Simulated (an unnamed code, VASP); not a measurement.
# ZnH2S2 in two plane-wave programs

One calculation is typed for both programs; each brings its own data sets. How far apart do they land? The cell is taken from a series of runs on this material, whose earlier steps may have relaxed, scaled, displaced or heated it; both programs get it as it stands.

Main program and level: unnamed code; plane waves, with VASP 6.6.1 beside it; PBE.

The structure was built from a prototype and need not be the compound's stable phase.

## 1. Set-up

Symmetry: C2/m, No. 12, monoclinic system. The conventional cell has a = 6.767 Å, b = 3.899 Å, c = 6.277 Å, α = 90.00°, β = 90.15°, γ = 90.00°. Nearest to Zn lie 6 S at 2.55 Å. S has 1 H at 1.36 Å and 3 Zn at 2.55 Å nearest. H has 1 S at 1.36 Å nearest. As first built, before any earlier steps moved the atoms or strained the cell (in the runner's words): all Mg replaced by Zn and O replaced by S in the C2/m structure of MgH2O2. Farther neighbours and most contacts between anions are not listed.

Coordinates:

```cif
data_structure
_symmetry_space_group_name_H-M 'C2/m'
_symmetry_Int_Tables_number 12
_cell_length_a 6.7667
_cell_length_b 3.8986
_cell_length_c 6.2767
_cell_angle_alpha 90.000
_cell_angle_beta 90.149
_cell_angle_gamma 90.000
_cell_volume 165.58
loop_
_atom_site_label
_atom_site_type_symbol
_atom_site_symmetry_multiplicity
_atom_site_Wyckoff_symbol
_atom_site_fract_x
_atom_site_fract_y
_atom_site_fract_z
_atom_site_occupancy
Zn1 Zn 2 a 0.00000 0.00000 0.00000 1
S1 S 4 i 0.66715 0.00000 0.19103 1
H1 H 4 i 0.66681 0.00000 0.40719 1
```

## 2. VASP: dielectric response, PBE

The response to a field tests empty states and converges slowly with the mesh.

Lines of VASP's logs that name or quote its potential files are left out.

Contents of INCAR:

```
SYSTEM = ZnH2S2
PREC = Accurate
ENCUT = 400
EDIFF = 1E-08
NELM = 120
ISMEAR = 0
SIGMA = 0.01
LREAL = .FALSE.
ALGO = Normal
GGA = PE
NBANDS = 19
LORBIT = 11
LWAVE = .FALSE.
LCHARG = .FALSE.
ISIF = 2
LEPSILON = .TRUE.
LASPH = .TRUE.
GGA_COMPAT = .FALSE.
EFERMI = MIDGAP
KPAR = 2
```

Contents of POSCAR:

```
ZnH2S2
1.0
    3.3833588241     -1.9492828692     -0.0045388384
    3.3833588241      1.9492828692     -0.0045388384
   -0.0079563961      0.0000000000      6.2767152322
Zn S H
1 2 2
Direct
    0.0000000000      0.0000000000      0.0000000000
    0.6671533271      0.6671533271      0.1910309044
    0.3328466729      0.3328466729      0.8089690956
    0.6668062297      0.6668062297      0.4071887806
    0.3331937703      0.3331937703      0.5928112194
```

Contents of KPOINTS:

```
Automatic mesh
0
Gamma
7 7 4
0 0 0
```

Potentials, in the order of the species: Zn, S and H (PBE family, release 64).

The run is started by

```bash
$ mpirun -np 2 vasp_std
```

Numbers of over 12 decimals in the logs are rounded to 6 here.

The log of the run:

```text
[banner, memory and clock lines left out]
running    2 mpi-ranks, on    1 nodes
 distrk:  each k-point on    1 cores,    2 groups
 distr:  one band on    1 cores,    1 groups

 POSCAR found type information on POSCAR ZnS H
 POSCAR found :  3 types and       5 ions
 LDA part: xc-table for (Slater+PW92), standard interpolation
 POSCAR, INCAR and KPOINTS ok, starting setup
 FFT: planning ... GRIDC
 FFT: planning ... GRID_SOFT
 FFT: planning ... GRID
 WAVECAR not read
 entering main loop
       N       E                     dE             d eps       ncg     rms          rms(c)
DAV:   1     0.139299051174E+03    0.13930E+03   -0.10485E+04  2280   0.113E+03
DAV:   2    -0.486053484914E+01   -0.14416E+03   -0.13897E+03  2566   0.257E+02
DAV:   3    -0.180130854835E+02   -0.13153E+02   -0.13090E+02  2906   0.831E+01
DAV:   4    -0.182219599038E+02   -0.20887E+00   -0.20871E+00  2776   0.108E+01
DAV:   5    -0.182257240283E+02   -0.37641E-02   -0.37638E-02  2908   0.144E+00    0.122E+01
DAV:   6    -0.174920753161E+02    0.73365E+00   -0.14847E+00  3299   0.330E+01    0.799E+00
DAV:   7    -0.174077922718E+02    0.84283E-01   -0.98262E-01  2502   0.630E+00    0.267E+00
DAV:   8    -0.173998839490E+02    0.79083E-02   -0.43354E-02  2691   0.173E+00    0.796E-01
DAV:   9    -0.173991354838E+02    0.74847E-03   -0.12822E-02  2637   0.138E+00    0.248E-01
DAV:  10    -0.173992491678E+02   -0.11368E-03   -0.91091E-04  3003   0.743E-01    0.114E-01
DAV:  11    -0.173994766887E+02   -0.22752E-03   -0.47521E-04  2379   0.225E-01    0.240E-02
DAV:  12    -0.173994776691E+02   -0.98038E-06   -0.30750E-05  3213   0.476E-02    0.221E-02
DAV:  13    -0.173994856197E+02   -0.79506E-05   -0.13524E-05  2382   0.472E-02    0.346E-03
DAV:  14    -0.173994858000E+02   -0.18033E-06   -0.66102E-07  3012   0.108E-02    0.187E-03
DAV:  15    -0.173994859982E+02   -0.19820E-06   -0.22192E-07  2385   0.347E-03    0.101E-03
DAV:  16    -0.173994860405E+02   -0.42321E-07   -0.62610E-08  2462   0.208E-03    0.215E-04
DAV:  17    -0.173994860369E+02    0.36525E-08   -0.24502E-09  1958   0.114E-03
   1 F= -.17399486E+02 E0= -.17399486E+02  d E =0.000000E+00
 Linear response reoptimize wavefunctions to high precision
DAV:   1    -0.173994860372E+02   -0.38335E-09   -0.57248E-10  2040   0.360E-04
DAV:   2    -0.173994860372E+02    0.22283E-10   -0.92508E-11  1341   0.766E-05
 Linear response G [H, r] |phi>, progress :
  Direction:   1
       N       E                     dE             d eps       ncg     rms
RMM:   1    -0.790760009455E+02   -0.79076E+02    0.14721E+02  4349   0.799E+01
RMM:   2    -0.772626811314E+02    0.18133E+01   -0.11790E+01  4077   0.263E+01
RMM:   3    -0.776977689793E+02   -0.43509E+00   -0.61872E-01  4133   0.534E+00
RMM:   4    -0.777128362193E+02   -0.15067E-01   -0.35395E-02  4228   0.104E+00
RMM:   5    -0.777127974903E+02    0.38729E-04   -0.57287E-03  4317   0.260E-01
RMM:   6    -0.777125423826E+02    0.25511E-03   -0.61580E-04  4338   0.733E-02
RMM:   7    -0.777125350781E+02    0.73045E-05   -0.28918E-04  4397   0.236E-02
RMM:   8    -0.777125015174E+02    0.33561E-04    0.10643E-04  4417   0.910E-03
RMM:   9    -0.777125003981E+02    0.11192E-05   -0.38922E-04  4341   0.426E-03
RMM:  10    -0.777124934140E+02    0.69842E-05   -0.62497E-05  3711   0.253E-03
RMM:  11    -0.777124951131E+02   -0.16991E-05   -0.46309E-05  3153   0.185E-03
RMM:  12    -0.777124880596E+02    0.70535E-05    0.22567E-04  2887   0.157E-03
RMM:  13    -0.777125036900E+02   -0.15630E-04   -0.51693E-04  2785   0.145E-03
RMM:  14    -0.777125006558E+02    0.30342E-05    0.30172E-04  2702   0.139E-03
RMM:  15    -0.777125090142E+02   -0.83584E-05    0.16851E-04  2642   0.137E-03
RMM:  16    -0.777125156229E+02   -0.66088E-05    0.11570E-04  2577   0.136E-03
 Linear response G [H, r] |phi>, progress :
  Direction:   2
       N       E                     dE             d eps       ncg     rms
RMM:   1    -0.783276155878E+02   -0.78328E+02    0.15516E+02  4335   0.800E+01
RMM:   2    -0.773398143182E+02    0.98780E+00   -0.13037E+01  4049   0.266E+01
RMM:   3    -0.777149236578E+02   -0.37511E+00   -0.81492E-01  4117   0.542E+00
RMM:   4    -0.777153000094E+02   -0.37635E-03   -0.75144E-02  4202   0.104E+00
RMM:   5    -0.777134223564E+02    0.18777E-02   -0.26989E-02  4289   0.256E-01
RMM:   6    -0.777112527349E+02    0.21696E-02   -0.29731E-03  4315   0.713E-02
RMM:   7    -0.777110783180E+02    0.17442E-03   -0.99672E-04  4364   0.229E-02
RMM:   8    -0.777110116465E+02    0.66671E-04   -0.17735E-04  4375   0.850E-03
RMM:   9    -0.777109951041E+02    0.16542E-04   -0.14483E-04  4264   0.394E-03
RMM:  10    -0.777109905452E+02    0.45588E-05   -0.17070E-04  3654   0.236E-03
RMM:  11    -0.777109863558E+02    0.41895E-05   -0.11643E-04  3073   0.176E-03
RMM:  12    -0.777109943514E+02   -0.79956E-05   -0.17174E-04  2844   0.152E-03
RMM:  13    -0.777110133637E+02   -0.19012E-04   -0.10152E-03  2720   0.141E-03
[...]
RMM:  15    -0.777110011914E+02    0.43362E-05   -0.84492E-05  2548   0.134E-03
RMM:  16    -0.777109989630E+02    0.22284E-05    0.11691E-04  2460   0.134E-03
 Linear response G [H, r] |phi>, progress :
  Direction:   3
       N       E                     dE             d eps       ncg     rms
RMM:   1    -0.918695506580E+02   -0.91870E+02    0.42381E+01  4554   0.801E+01
[...]
RMM:   7    -0.961448242592E+00   -0.33381E-07   -0.43156E-07  3981   0.128E-03
RMM:   8    -0.961448245423E+00   -0.28312E-08   -0.14768E-07  2733   0.594E-04
RMM:   9    -0.961448249012E+00   -0.35887E-08   -0.10609E-07  2484   0.336E-04
RMM:  10    -0.961448248052E+00    0.96009E-09   -0.85495E-08  2354   0.219E-04
 change of polarisation eV/A/(eV/A) component  2 :     0.420     1.923    -0.006
 dielectric tensor                  component  2 :     0.917     5.203    -0.013
 Linear response to external field (no local field effect), progress :
  Direction:   3
       N       E                     dE             d eps       ncg     rms          rms(c)
RMM:   1    -0.858183879930E+00   -0.85818E+00   -0.30014E+00  4386   0.481E+00
RMM:   2    -0.873853430774E+00   -0.15670E-01   -0.17120E-02  4134   0.103E+00
RMM:   3    -0.874848798488E+00   -0.99537E-03   -0.10690E-03  4110   0.176E-01
RMM:   4    -0.874864187148E+00   -0.15389E-04   -0.46264E-05  4214   0.365E-02
RMM:   5    -0.874864724881E+00   -0.53773E-06   -0.52717E-06  4235   0.977E-03
RMM:   6    -0.874864779824E+00   -0.54944E-07   -0.89294E-07  4258   0.308E-03
RMM:   7    -0.874864789539E+00   -0.97149E-08   -0.23375E-07  4048   0.117E-03
RMM:   8    -0.874864790637E+00   -0.10981E-08   -0.11083E-07  2809   0.494E-04
RMM:   9    -0.874864791259E+00   -0.62166E-09   -0.92916E-08  2497   0.272E-04
 change of polarisation eV/A/(eV/A) component  3 :     0.000    -0.006     1.750
 dielectric tensor                  component  3 :     0.001    -0.013     4.824
 Linear response to external field, progress :
  Direction:   1
       N       E                     dE             d eps       ncg     rms          rms(c)
RMM:   1    -0.918791261002E+00   -0.91879E+00   -0.37351E+00  4190   0.420E+00
RMM:   2    -0.959290041548E+00   -0.40499E-01   -0.21680E-02  4134   0.970E-01    0.178E+00
RMM:   3    -0.916251120790E+00    0.43039E-01   -0.72844E-02  3979   0.115E+00    0.953E-01
RMM:   4    -0.947863433123E+00   -0.31612E-01   -0.48788E-02  4093   0.992E-01    0.293E-01
RMM:   5    -0.976939656987E+00   -0.29076E-01   -0.29403E-03  3988   0.301E-01    0.685E-02
RMM:   6    -0.975867593097E+00    0.10721E-02   -0.11086E-04  4235   0.592E-02    0.360E-02
RMM:   7    -0.977800573204E+00   -0.19330E-02   -0.11878E-04  3950   0.509E-02    0.110E-02
RMM:   8    -0.978256495295E+00   -0.45592E-03   -0.12130E-05  4172   0.174E-02    0.272E-03
RMM:   9    -0.978353089090E+00   -0.96594E-04   -0.68336E-07  4213   0.490E-03    0.624E-04
RMM:  10    -0.978331682384E+00    0.21407E-04    0.18880E-07  4363   0.109E-03    0.271E-04
RMM:  11    -0.978333852789E+00   -0.21704E-05    0.19439E-07  4153   0.317E-04    0.127E-04
RMM:  12    -0.978333105344E+00    0.74745E-06    0.20140E-07  3821   0.264E-04    0.122E-05
RMM:  13    -0.978332806910E+00    0.29843E-06    0.29524E-08  3045   0.146E-04    0.113E-05
RMM:  14    -0.978332917929E+00   -0.11102E-06    0.28229E-07  1916   0.117E-04    0.364E-06
 change of polarisation eV/A/(eV/A) component  1 :     1.800     0.415     0.000
 dielectric tensor                  component  1 :     4.934     0.906     0.001
 Linear response to external field, progress :
  Direction:   2
       N       E                     dE             d eps       ncg     rms          rms(c)
RMM:   1    -0.917997446253E+00   -0.91800E+00   -0.37259E+00  4112   0.423E+00
RMM:   2    -0.960344450181E+00   -0.42347E-01   -0.23010E-02  4126   0.990E-01    0.178E+00
RMM:   3    -0.917251505264E+00    0.43093E-01   -0.72785E-02  3972   0.115E+00    0.953E-01
RMM:   4    -0.948855424167E+00   -0.31604E-01   -0.48314E-02  4067   0.989E-01    0.294E-01
RMM:   5    -0.978136675674E+00   -0.29281E-01   -0.30441E-03  3959   0.305E-01    0.694E-02
RMM:   6    -0.977090465531E+00    0.10462E-02   -0.10078E-04  4205   0.584E-02    0.385E-02
RMM:   7    -0.978766524925E+00   -0.16761E-02   -0.13772E-04  3909   0.538E-02    0.122E-02
RMM:   8    -0.979290242534E+00   -0.52372E-03   -0.13771E-05  4138   0.184E-02    0.321E-03
RMM:   9    -0.979393732343E+00   -0.10349E-03   -0.13391E-06  4216   0.529E-03    0.646E-04
RMM:  10    -0.979370061823E+00    0.23671E-04   -0.22059E-07  4339   0.117E-03    0.222E-04
RMM:  11    -0.979373703213E+00   -0.36414E-05   -0.25904E-07  4165   0.329E-04    0.123E-04
RMM:  12    -0.979372500164E+00    0.12030E-05   -0.12315E-07  3798   0.249E-04    0.142E-05
RMM:  13    -0.979372338060E+00    0.16210E-06    0.26796E-09  2995   0.130E-04    0.127E-05
RMM:  14    -0.979372403722E+00   -0.65662E-07   -0.21148E-07  1868   0.102E-04    0.346E-06
 change of polarisation eV/A/(eV/A) component  2 :     0.418     1.802    -0.002
 dielectric tensor                  component  2 :     0.914     4.938    -0.004
 Linear response to external field, progress :
  Direction:   3
       N       E                     dE             d eps       ncg     rms          rms(c)
RMM:   1    -0.858183879930E+00   -0.85818E+00   -0.30014E+00  4386   0.481E+00
RMM:   2    -0.873853430771E+00   -0.15670E-01   -0.17120E-02  4134   0.103E+00    0.357E+00
RMM:   3    -0.669613592142E+00    0.20424E+00   -0.20227E-01  3955   0.179E+00    0.152E+00
RMM:   4    -0.667890956516E+00    0.17226E-02   -0.87172E-02  4196   0.125E+00    0.374E-01
RMM:   5    -0.688063612811E+00   -0.20173E-01   -0.94433E-03  4001   0.559E-01    0.290E-01
RMM:   6    -0.687552598719E+00    0.51101E-03   -0.30706E-04  4188   0.121E-01    0.214E-01
RMM:   7    -0.694172268155E+00   -0.66197E-02   -0.55343E-04  3858   0.125E-01    0.485E-02
RMM:   8    -0.694719513324E+00   -0.54725E-03   -0.51207E-05  4315   0.344E-02    0.166E-02
RMM:   9    -0.694868321800E+00   -0.14881E-03   -0.17579E-05  3984   0.164E-02    0.524E-03
RMM:  10    -0.694947090373E+00   -0.78769E-04   -0.17734E-07  4249   0.641E-03    0.267E-03
RMM:  11    -0.694966353276E+00   -0.19263E-04   -0.96662E-07  4182   0.301E-03    0.761E-04
RMM:  12    -0.694961720199E+00    0.46331E-05   -0.49054E-07  4308   0.676E-04    0.622E-04
RMM:  13    -0.694958849517E+00    0.28707E-05   -0.40534E-07  4125   0.323E-04    0.121E-04
RMM:  14    -0.694957078800E+00    0.17707E-05    0.18534E-06  3464   0.157E-04    0.419E-05
RMM:  15    -0.694956338941E+00    0.73986E-06   -0.12334E-06  2683   0.106E-04    0.264E-05
RMM:  16    -0.694956520567E+00   -0.18163E-06   -0.24039E-06  1841   0.877E-05    0.906E-06
 change of polarisation eV/A/(eV/A) component  3 :     0.000    -0.005     1.238
 dielectric tensor                  component  3 :     0.001    -0.010     3.706
 Born effective charges drift removed
```

From OUTCAR (step 2):

```text
ion  position               nearest neighbor table
   1  0.000  0.000  0.000-   2 2.55   2 2.55   3 2.55   3 2.55   2 2.55   3 2.55
   2  0.667  0.667  0.191-   4 1.36   1 2.55   1 2.55   1 2.55
   3  0.333  0.333  0.809-   5 1.36   1 2.55   1 2.55   1 2.55
   4  0.667  0.667  0.407-   2 1.36
   5  0.333  0.333  0.593-   3 1.36

  LATTYP: Found a base centered monoclinic cell.
 ALAT       =     6.7667237371
 B/A-ratio  =     0.5761378608
 C/A-ratio  =     0.9275863060
 COS(beta)  =    -0.0026091191

 Subroutine GETGRP returns: Found  4 space group operations
 (whereof  4 operations were pure point group operations)

The static configuration has the point symmetry C_2h.

 Found     60 irreducible k-points:

   k-points           NKPTS =     60   k-points in BZ     NKDIM =     60   number of bands    NBANDS=     19

   dimension x,y,z NGX =    28 NGY =   28 NGZ =   42
   dimension x,y,z NGXF=    56 NGYF=   56 NGZF=   84

   ENCUT  =  400.0 eV  29.40 Ry    5.42 a.u.   6.37  6.37 10.24*2*pi/ulx,y,z

   NELECT =      26.0000    total number of electrons

 k-points in reciprocal lattice and weights: Automatic mesh
   0.00000000  0.00000000  0.00000000       0.005
   0.14285714  0.00000000 -0.00000000       0.020
   0.28571429  0.00000000 -0.00000000       0.020
   0.42857143  0.00000000 -0.00000000       0.020
   0.14285714  0.14285714 -0.00000000       0.010
   0.28571429  0.14285714 -0.00000000       0.020
   0.42857143  0.14285714 -0.00000000       0.020
  -0.42857143  0.14285714  0.00000000       0.020
  -0.28571429  0.14285714  0.00000000       0.020
[...]
0.42857143  0.42857143  0.50000000       0.010
  -0.42857143  0.42857143  0.50000000       0.010

 average (electrostatic) potential at core
       1 -37.3118       2 -89.7791       3 -89.7791       4 -36.8782       5 -36.8782

  Total       -0.1481081     -0.1486848     -0.2723059      0.0000000      0.0000000     -0.0017589
  in kB       -2.8661891     -2.8773492     -5.2696654      0.0000000      0.0000000     -0.0340382
  external PRESSURE =      -3.6710679 kB  Pullay stress =       0.0000000 kB

  energy-cutoff  :      400.00
  volume of cell :       82.79
      direct lattice vectors                 reciprocal lattice vectors
     3.383358824 -1.949282869 -0.004538838     0.147782389 -0.256504588  0.000187330
     3.383358824  1.949282869 -0.004538838     0.147782389  0.256504588  0.000187330
    -0.007956396  0.000000000  6.276715232     0.000213730  0.000000000  0.159319272

 POSITION                                       TOTAL-FORCE (eV/Angst)
 -----------------------------------------------------------------------------------
      0.00000      0.00000      0.00000         0.000000      0.000000     -0.000000
      4.51292      0.00000      1.19299        -0.003160      0.000000      0.063308
      2.24584      0.00000      5.07465         0.003160      0.000000     -0.063308
      4.50885      0.00000      2.54975         0.000262      0.000000     -0.050004
      2.24991      0.00000      3.71788        -0.000262      0.000000      0.050004
 -----------------------------------------------------------------------------------
    total drift:                               -0.000000      0.000000     -0.000000

 MACROSCOPIC STATIC DIELECTRIC TENSOR (including local field effects in DFT)
 ------------------------------------------------------
           4.933557     0.000000     0.000619
           0.000000     4.938102     0.000000
           0.000620     0.000000     3.706133
 ------------------------------------------------------

 PIEZOELECTRIC TENSOR (including local field effects)  for field in x, y, z        (C/m^2)
          XX          YY          ZZ          XY          YZ          ZX
  --------------------------------------------------------------------------------
  x     0.00000     0.00000     0.00000     0.00000     0.00000     0.00000
  y     0.00000     0.00000     0.00000     0.00000     0.00000     0.00000
  z     0.00000     0.00000     0.00000     0.00000     0.00000     0.00000

 BORN EFFECTIVE CHARGES (including local field effects) (in |e|, cummulative output)
 ---------------------------------------------------------------------------------
 ion    1
    1     2.81084     0.00000    -0.00220
    2     0.00000     2.80760     0.00000
    3     0.00028     0.00000     1.38249
 ion    2
    1    -1.33588     0.00000    -0.00086
    2     0.00000    -1.33675     0.00000
    3    -0.00292     0.00000    -0.77617
 ion    3
    1    -1.33588     0.00000    -0.00086
    2     0.00000    -1.33675     0.00000
    3    -0.00292     0.00000    -0.77617
 ion    4
    1    -0.06954     0.00000     0.00196
    2     0.00000    -0.06705     0.00000
    3     0.00278     0.00000     0.08492
 ion    5
    1    -0.06954     0.00000     0.00196
    2     0.00000    -0.06705     0.00000
    3     0.00278     0.00000     0.08492
```

[end of part 1 of 2]

[Lines on the potential files, build, host, timing and source positions are cut from VASP's logs without a mark.]

[Logs are printed without paths, hosts, clocks, repeated set-up lines and the standing remarks that a program may print on its own settings, such as how far it seeks lower states.]

[Hosts, paths, dates, database ids (printed as entryN), source tags and the programs' standing remarks are cut or masked in the printed files.]

[VASP runs that did not converge can be left out without a line of their own.]
